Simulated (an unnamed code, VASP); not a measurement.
**BaS in two plane-wave programs**

Aim: how closely do two programs agree when they are given the same cell, functional and k mesh? The cell is taken from a series of VASP runs on this material, whose earlier steps may have relaxed, scaled or displaced it; both programs get it as it stands.

Main program and level: unnamed code; plane waves, with VASP 6.6.1 beside it; relaxation of cell and atoms at LDA.

### 1. Set-up

Symmetry: Fm-3m, No. 225, cubic system. The conventional cell has a = 6.303 Å, b = 6.303 Å, c = 6.303 Å, α = 90.00°, β = 90.00°, γ = 90.00°. Nearest to Ba lie 6 S at 3.15 Å. Nearest to S lie 6 Ba at 3.15 Å. Farther neighbours and most contacts between anions are not listed.

### 2. The unnamed code: relaxation of cell and atoms, LDA

The unnamed code runs on its default PAW (the set named soft_2) files.

The relaxed volume is the usual yardstick between codes: its relative difference is about their pressure difference at one cell divided by the bulk modulus.

The input, input.yaml:

```yaml
crystal:
  lattice:
    - [0.0, 3.1513389338, 3.1513389338]
    - [3.1513389338, 0.0, 3.1513389338]
    - [3.1513389338, 3.1513389338, 0.0]
  atoms:
    - { symbol: Ba, position: [0.0, 0.0, 0.0] }
    - { symbol: S, position: [0.5, 0.5, 0.5] }
hamiltonian:
  xc: lda
  pseudopotentials: { kind: paw }
kpoints:
  mp_grid: { grid: [6, 6, 6] }
scf:
  occupations: { method: gaussian, width: 0.03 }
relax:
  f_tol: 0.01
  max_steps: 60
  cell: { stress_tol: 0.05 }
output:
  forces: true
  stress: true
```

Command:

```sh
$ dft run input.yaml --threads 4 --pin off --max-ram 9216MiB --backend cpu --events-out ev --progress --plain --runs-dir out
```

Numbers of over 12 decimals in the logs are rounded to 6 here.

Output:

```text
Engine: dft, aarch64-unknown-linux-gnu
Pseudopotentials: kind: paw
Pseudopotential: Ba, paw, valence charge 10, recommended cutoff 420 eV (normal), Ba.paw
Pseudopotential: S, paw, valence charge 6, recommended cutoff 420 eV (normal), S.paw
Functional definition: SPW92
  exchange = slater_x
  correlation = pw_c
Crystal: 2 atoms, lattice volume = 62.591 Å³
Basis set: ecut = 420 eV, 1243 PW (Γ)
Bands: 12, of which v1, the nominal top of the filled ones, is band 8 counted from 1 (7 counted from 0)
Symmetry: 48 space group operations
Space group: Fm-3m (ITA 225), of the structure as read, at distance tolerance 4.0e-5 Å
k-points: 16 of 216
Non-local potential: Ba, projectors of the file, l = 0: 3, l = 1: 2, l = 2: 2, l = 3: 2
Non-local potential: S, projectors of the file, l = 0: 2, l = 1: 2, l = 2: 2
PAW form: soft (Blöchl's): semilocal exchange-correlation on the pseudo side does not see the compensation charge
PAW frozen core: Ba, regenerated for the run's functional, and the local potential with it (the file was generated under x = pbe(κ = 0.804, μ = 0.219515), c = pbe(β = 0.066725))
PAW frozen core: S, regenerated for the run's functional, and the local potential with it (the file was generated under x = pbe(κ = 0.804, μ = 0.219515), c = pbe(β = 0.066725))
PAW one-centre angular grid: Ba, 194 points (default); XC on 64 Gauss nodes
PAW one-centre angular grid: S, 110 points (default); XC on 64 Gauss nodes
Initial density: superposition of atomic densities (neutral atoms: chi_scale 0, normalization atom), corrected by the library's trained network
Initial wavefunctions: pseudopotential atomic-orbital guess
Functional: x = slater, c = lda
SCF iter   1: F=—  HF=-6653.466243 eV  |F-HF|=—  |Δ(HF+E_count)|=         —  Δρ=5.42e-3  dr2=3.05e-2  ethr=1.77e-3  ⟨swp⟩=9.4  Hψ=1578  notcnv=0
preconditioner: auto → none  [insulator: Δε(μ)=1.805 eV  Ē_g=11.833 eV  σ=0.030 eV  W_gap=1.00  n_scr=14 (ndim 8)  ℏωp=17.6 eV  f_vac=0.000  D(μ)=0.00/eV (n_scr^D=0)  ε∞_Penn≈3.2]
SCF iter   2: F=—  HF=-6653.457751 eV  |F-HF|=—  |Δ(HF+E_count)|=   8.49e-3  Δρ=2.65e-3  dr2=3.78e-3  ethr=1.91e-4  ⟨swp⟩=3.1  Hψ=492  notcnv=0
SCF iter   3: F=—  HF=-6653.456648 eV  |F-HF|=—  |Δ(HF+E_count)|=   1.10e-3  Δρ=1.17e-3  dr2=5.81e-4  ethr=2.36e-5  ⟨swp⟩=2.0  Hψ=292  notcnv=0
SCF iter   4: F=—  HF=-6653.456514 eV  |F-HF|=—  |Δ(HF+E_count)|=   1.34e-4  Δρ=2.64e-4  dr2=2.22e-5  ethr=3.63e-6  ⟨swp⟩=1.0  Hψ=192  notcnv=0
SCF iter   5: F=—  HF=-6653.456510 eV  |F-HF|=—  |Δ(HF+E_count)|=   4.64e-6  Δρ=3.87e-5  dr2=4.82e-7  ethr=1.39e-7  ⟨swp⟩=1.9  Hψ=261  notcnv=0
SCF iter   6: F=-6653.456509 eV  HF=-6653.456509 eV  |F-HF|=2.95e-8  |Δ(HF+E_count)|=   8.12e-8  Δρ=6.25e-6  dr2=4.38e-8  ethr=6.25e-10  ⟨swp⟩=5.0  Hψ=732  notcnv=0
SCF 1 converged in 6 iterations: F = -6653.456509 eV  dr2 = 4.38e-8
  greatest PAW one-centre occupation: 0.956 electrons in one spin orbital (limit 2), on the Ba atom at site 0 (counted from 0), in its partial waves of l = 0
relax step   1: F+E_penalty+E_count = -6653.45650946 eV  Δ(F+E_penalty+E_count) = +0.000e0 eV  max|allowed force component| = 2.827e-30 eV/Å  Δτ_max = 0.0000 Å  P = -0.732 GPa  Ω = 62.591 Å³  (6 SCF iters, dr2 threshold 1.00e-7 eV, accepted)
[...]
relax step   2: F+E_penalty+E_count = -6653.45826492 eV  Δ(F+E_penalty+E_count) = -1.755e-3 eV  max|allowed force component| = 6.245e-31 eV/Å  Δτ_max = 0.0000 Å  P = +0.338 GPa  Ω = 61.265 Å³  energy of the carried Pulay correction = +3.536e-5 eV  (5 SCF iters, dr2 threshold 2.00e-7 eV, accepted)
[...]
relax step   3: F+E_penalty+E_count = -6653.45867449 eV  Δ(F+E_penalty+E_count) = -4.096e-4 eV  max|allowed force component| = 9.039e-31 eV/Å  Δτ_max = 0.0000 Å  P = -0.009 GPa  Ω = 61.678 Å³  energy of the carried Pulay correction = +2.428e-5 eV  (4 SCF iters, dr2 threshold 2.00e-7 eV, accepted)
[...]
relax step   4: F+E_penalty+E_count = -6653.45865149 eV  Δ(F+E_penalty+E_count) = +2.300e-5 eV  max|allowed force component| = 9.532e-31 eV/Å  Δτ_max = 0.0000 Å  P = -0.009 GPa  Ω = 61.678 Å³  stress off target by 9.01e-3 GPa  SCF on the basis re-selected at this cell (its energy is not comparable with the rows above)  (6 SCF iters)
basis re-selected at this cell: Δ(F+E_penalty+E_count) = +2.300e-5 eV, ΔP = -0.000 GPa vs the last step (what re-selecting the basis moved, of the pressure what is left beyond the Pulay correction that the steps carried, after the strain that the cell walked since its last selection, with what the two solves' SCF thresholds leave and, on support functions, any second-order correction that the steps lacked; it is no m [...]
SCF converged after 6 iterations
Free energy (F): -6653.458651 eV
Harris-Foulkes:  -6653.458651 eV  (|F-HF|=0.00e0)
Internal energy: -6653.458651 eV  (E = F + TS)
E sigma→0 (E₀):  -6653.458651 eV
Fermi energy:    7.026359 eV
--- Per-component energies (eV) ---
  E_band       = -45.553594
  E_kinetic    = 277.888827
  E_local      = -384.946745  (includes V_loc(G=0)·N_el)
  E_nonlocal   = 89.445085
  E_hartree    = 120.962074
  E_xc         = -264.774014
  E_vxc        = -225.682946  (∫ρ·V_xc dr)
  E_paw        = -5626.554297  (= ΣΔE_a)
  E_vpaw       = -44.181950  (= ΣTr[D̂ρ^β])
  E_aug_tail   = -0.000001  (compensation charges beyond the density's cutoff)
  E_ewald      = -865.915294
  E_core_change = 0.435713  (= ΣΔE_core)
  E_smearing   = -0.000000  (= −TS)
  E_closure    = 0.000000  (closes the sum)
  Σ components = -6653.458651   (vs F -6653.458651, Δ=0.00e0)
--- Forces (eV/Å), atoms counted from 1 ---
  atom   1  Ba    -0.00000000    -0.00000000    -0.00000000
  atom   2  S      0.00000000    -0.00000000     0.00000000
  max |Σ_I F_I| component: 7.23e-31 eV/Å
--- Stress (GPa, compression-positive) ---
       -0.009005      -0.000000      -0.000000
       -0.000000      -0.009005      -0.000000
        0.000000      -0.000000      -0.009005
  P = ⅓ Tr σ = -0.0090 GPa (-0.090 kbar)
--- Relaxed structure (3 steps of the walk, 3 accepted, 1 SCFs on fresh bases) ---
  F+E_penalty+E_count = -6653.45865149 eV   max|allowed force component| = 9.532e-31 eV/Å   (the final SCF, on the basis selected at the relaxed cell)
  cell:  # Å, volume = 61.6776 Å³
    - [0, 3.135926, 3.135926]
    - [3.135926, 0, 3.135926]
    - [3.135926, 3.135926, 0]
  atoms:
    - { symbol: Ba, position: [0, 0, 0] }
    - { symbol: S, position: [0.5, 0.5, 0.5] }
```

It took 1.3 s on 4 threads of Arm Neoverse V1, shared host; peak memory 0.32 GiB.

### 3. VASP: relaxation of cell and atoms, LDA

The same cell, functional (in two slightly different forms), mesh and smearing now go to VASP, with its own data sets and cutoff.

Lines of VASP's logs that name or quote its potential files are left out.

The input, INCAR:

```
SYSTEM = BaS
PREC = Accurate
ENCUT = 450
EDIFF = 1E-06
NELM = 100
ISMEAR = 0
SIGMA = 0.03
LREAL = .FALSE.
ALGO = Normal
GGA = CA
NBANDS = 14
LORBIT = 11
LWAVE = .FALSE.
LCHARG = .FALSE.
KPAR = 2
IBRION = 2
NSW = 50
ISIF = 3
EDIFFG = -0.01
```

The input, POSCAR:

```
BaS
1.0
    0.0000000000      3.1513389338      3.1513389338
    3.1513389338      0.0000000000      3.1513389338
    3.1513389338      3.1513389338      0.0000000000
Ba S
1 1
Direct
    0.0000000000      0.0000000000      0.0000000000
    0.5000000000      0.5000000000      0.5000000000
```

The input, KPOINTS:

```
Automatic mesh
0
Gamma
6 6 6
0 0 0
```

Potentials, in the order of the species: Ba_sv and S (LDA family, release 64).

Command:

```sh
$ mpirun -np 2 vasp_std
```

Output:

```text
[banner, memory and clock lines left out]
running    2 mpi-ranks, on    1 nodes
 distrk:  each k-point on    1 cores,    2 groups
 distr:  one band on    1 cores,    1 groups

 POSCAR found type information on POSCAR BaS
 POSCAR found :  2 types and       2 ions
 LDA part: xc-table for (Slater(with rela. corr.)+CA(PZ))
 , standard interpolation
 POSCAR, INCAR and KPOINTS ok, starting setup
 FFT: planning ... GRIDC
 FFT: planning ... GRID_SOFT
 FFT: planning ... GRID
 WAVECAR not read
 entering main loop
       N       E                     dE             d eps       ncg     rms          rms(c)
DAV:   1     0.761529617984E+02    0.76153E+02   -0.65008E+03   448   0.898E+02
DAV:   2    -0.734208538051E+01   -0.83495E+02   -0.76803E+02   580   0.170E+02
DAV:   3    -0.116056805372E+02   -0.42636E+01   -0.42244E+01   626   0.406E+01
DAV:   4    -0.116906166189E+02   -0.84936E-01   -0.84906E-01   556   0.554E+00
DAV:   5    -0.116920166214E+02   -0.14000E-02   -0.14000E-02   664   0.576E-01    0.513E+00
DAV:   6    -0.112024452860E+02    0.48957E+00   -0.78327E-01   520   0.514E+00    0.359E+00
DAV:   7    -0.111794930081E+02    0.22952E-01   -0.15753E-01   578   0.216E+00    0.200E+00
DAV:   8    -0.111750869934E+02    0.44060E-02   -0.20144E-02   508   0.851E-01    0.176E-01
DAV:   9    -0.111741786688E+02    0.90832E-03   -0.30224E-03   526   0.337E-01    0.134E-01
DAV:  10    -0.111743388336E+02   -0.16016E-03   -0.25486E-04   520   0.117E-01    0.301E-02
DAV:  11    -0.111743215182E+02    0.17315E-04   -0.63392E-05   556   0.473E-02    0.153E-02
DAV:  12    -0.111743222433E+02   -0.72512E-06   -0.55032E-06   510   0.140E-02
   1 F= -.11174322E+02 E0= -.11174322E+02  d E =-.111743E+02
 curvature:   0.00 expect dE= 0.000E+00 dE for cont linesearch  0.000E+00
 trial: gam= 0.00000 g(F)=  0.184E-60 g(S)=  0.554E-07 ort = 0.000E+00 (trialstep = 0.100E+01)
 search vector abs. value=  0.555E-07
 reached required accuracy - stopping structural energy minimisation
```

Hardware: 2 MPI ranks of Intel Xeon 6975P-C (Granite Rapids), shared host.

Parts of OUTCAR (step 3):

```text
ion  position               nearest neighbor table
   1  0.000  0.000  0.000-   2 3.15   2 3.15   2 3.15   2 3.15   2 3.15   2 3.15
   2  0.500  0.500  0.500-   1 3.15   1 3.15   1 3.15   1 3.15   1 3.15   1 3.15

  LATTYP: Found a face centered cubic cell.
 ALAT       =     6.3026778676

 Subroutine GETGRP returns: Found 48 space group operations
 (whereof 48 operations were pure point group operations)

The static configuration has the point symmetry O_h .

 Found     16 irreducible k-points:

   k-points           NKPTS =     16   k-points in BZ     NKDIM =     16   number of bands    NBANDS=     14

   dimension x,y,z NGX =    32 NGY =   32 NGZ =   32
   dimension x,y,z NGXF=    64 NGYF=   64 NGZF=   64

   ENCUT  =  450.0 eV  33.07 Ry    5.75 a.u.   7.71  7.71  7.71*2*pi/ulx,y,z

   NELECT =      16.0000    total number of electrons

 k-points in reciprocal lattice and weights: Automatic mesh
   0.00000000  0.00000000  0.00000000       0.005
   0.16666667  0.00000000  0.00000000       0.037
   0.33333333  0.00000000  0.00000000       0.037
   0.50000000  0.00000000  0.00000000       0.019
   0.16666667  0.16666667  0.00000000       0.028
   0.33333333  0.16666667  0.00000000       0.111
   0.50000000  0.16666667  0.00000000       0.111
  -0.33333333  0.16666667  0.00000000       0.111
  -0.16666667  0.16666667  0.00000000       0.056
[...]
-0.33333333  0.33333333  0.16666667       0.111
  -0.33333333  0.50000000  0.16666667       0.056

 average (electrostatic) potential at core
       1 -35.7086       2 -88.1574

 E-fermi :   1.6690

 k-point     1 :       0.0000    0.0000    0.0000
  band No.  band energies     occupation
    ...
      4      -9.4913      2.00000
      5      -8.9197      2.00000
      6       1.4589      2.00000
      7       1.4589      2.00000
      8       1.4589      2.00000
      9       4.9679      0.00000
     10       5.1590      0.00000
     11       5.1590      0.00000
     12       5.1590      0.00000
     13       6.1880      0.00000
    ...

 k-point     2 :       0.1667    0.0000    0.0000
  band No.  band energies     occupation
    ...
      4      -9.5029      2.00000
      5      -8.3205      2.00000
      6       0.7389      2.00000
      7       1.0740      2.00000
      8       1.0740      2.00000
      9       5.2044      0.00000
     10       5.5926      0.00000
     11       5.5926      0.00000
     12       6.0007      0.00000
     13       7.0296      0.00000
    ...

 k-point     3 :       0.3333    0.0000    0.0000
  band No.  band energies     occupation
    ...
      4      -9.5256      2.00000
      5      -7.7010      2.00000
      6      -0.2514      2.00000
      7       0.4961      2.00000
      8       0.4961      2.00000
      9       5.7912      0.00000
     10       6.7503      0.00000
     11       6.7503      0.00000
     12       7.5050      0.00000
     13       8.9016      0.00000
    ...

  Total       -0.0008749     -0.0008749     -0.0008749      0.0000000      0.0000000     -0.0000000
  in kB       -0.0223955     -0.0223955     -0.0223955      0.0000000      0.0000000     -0.0000000
  external PRESSURE =      -0.0223955 kB  Pullay stress =       0.0000000 kB

  energy-cutoff  :      450.00
  volume of cell :       62.59
      direct lattice vectors                 reciprocal lattice vectors
     0.000000000  3.151338934  3.151338934    -0.158662718  0.158662718  0.158662718
     3.151338934  0.000000000  3.151338934     0.158662718 -0.158662718  0.158662718
     3.151338934  3.151338934  0.000000000     0.158662718  0.158662718 -0.158662718

 POSITION                                       TOTAL-FORCE (eV/Angst)
 -----------------------------------------------------------------------------------
      0.00000      0.00000      0.00000         0.000000     -0.000000     -0.000000
      3.15134      3.15134      3.15134        -0.000000      0.000000      0.000000
 -----------------------------------------------------------------------------------
    total drift:                                0.000000     -0.000000     -0.000000

  FREE ENERGIE OF THE ION-ELECTRON SYSTEM (eV)
  ---------------------------------------------------
  free  energy   TOTEN  =       -11.1743222433 eV

  energy  without entropy=      -11.1743222433  energy(sigma->0) =      -11.17432224

 reached required accuracy - stopping structural energy minimisation

 total charge
# of ion       s       p       d       tot
------------------------------------------
    1        2.012   5.608   0.308   7.928
    2        1.323   2.420   0.000   3.743
--------------------------------------------------
tot          3.335   8.027   0.308  11.671

[... 3 further parts left out ...]
```

CONTCAR:

```
BaS
   1.00000000000000
     0.0000000000000000    3.1513389338000000    3.1513389338000000
     3.1513389338000000    0.0000000000000000    3.1513389338000000
     3.1513389338000000    3.1513389338000000    0.0000000000000000
  Ba              S
     1     1
Direct
     0.0000000000000000    0.0000000000000000    0.0000000000000000
     0.5000000000000000    0.5000000000000000    0.5000000000000000
```

Harder data sets than Ba_sv exist (the GW ones), and pressures, volumes and forces can shift noticeably with them.

### 4. Differences

Known differences besides the potentials themselves: the two LDA forms differ slightly; both relaxations stop at a tolerance, which leaves soft axes loose, and VASP keeps its plane-wave basis; the cutoff is 420 eV in the unnamed code and 450 eV in VASP; VASP's log shows a relativistic correction to its local exchange, the unnamed code's none; the unnamed code adds a Pulay correction to the stress that steers its cell, VASP none. Total energies have different zeros and are not compared.

The two programs side by side:

| quantity | unnamed code | VASP | difference |
| --- | --- | --- | --- |
| volume (Å³) | 61.68 | 62.59 | -1.46 % |
| edge a after relaxation, in the typed setting (Å) | 4.435 | 4.457 | -0.49 % |

The walks stopped with -0.01 GPa left in the unnamed code and 0.00 GPa in VASP; each walk ends within a tolerance, so the volume difference is uncertain by about these residues over the bulk modulus, most in soft cells.

A further unnamed-code single point at VASP's end cell gives -0.73 GPa where VASP has 0.00 GPa.

### 5. Outcome

| Property | Result |
| --- | --- |
| difference in volume (relaxation of cell and atoms, LDA) | -1.5 % |

**Reading.** The difference in volume is -1.5 % (relaxation of cell and atoms, LDA), beyond the 1.2 % picked in this series as the mark of a large difference, as far as the stopping tolerances let one tell. A pressure difference of -0.73 GPa at VASP's end cell goes with -1.5 % of volume. Such differences can come from data sets, numerical settings and the points named under the comparisons, not from the functional's error against experiment.

[Lines on the potential files, build, host, timing and source positions are cut from VASP's logs without a mark.]

[Logs are printed without paths, hosts, clocks, repeated set-up lines and the standing remarks that a program may print on its own settings, such as how far it seeks lower states.]

[Hosts, paths, dates, database ids (printed as entryN), source tags and the programs' standing remarks are cut or masked in the printed files.]
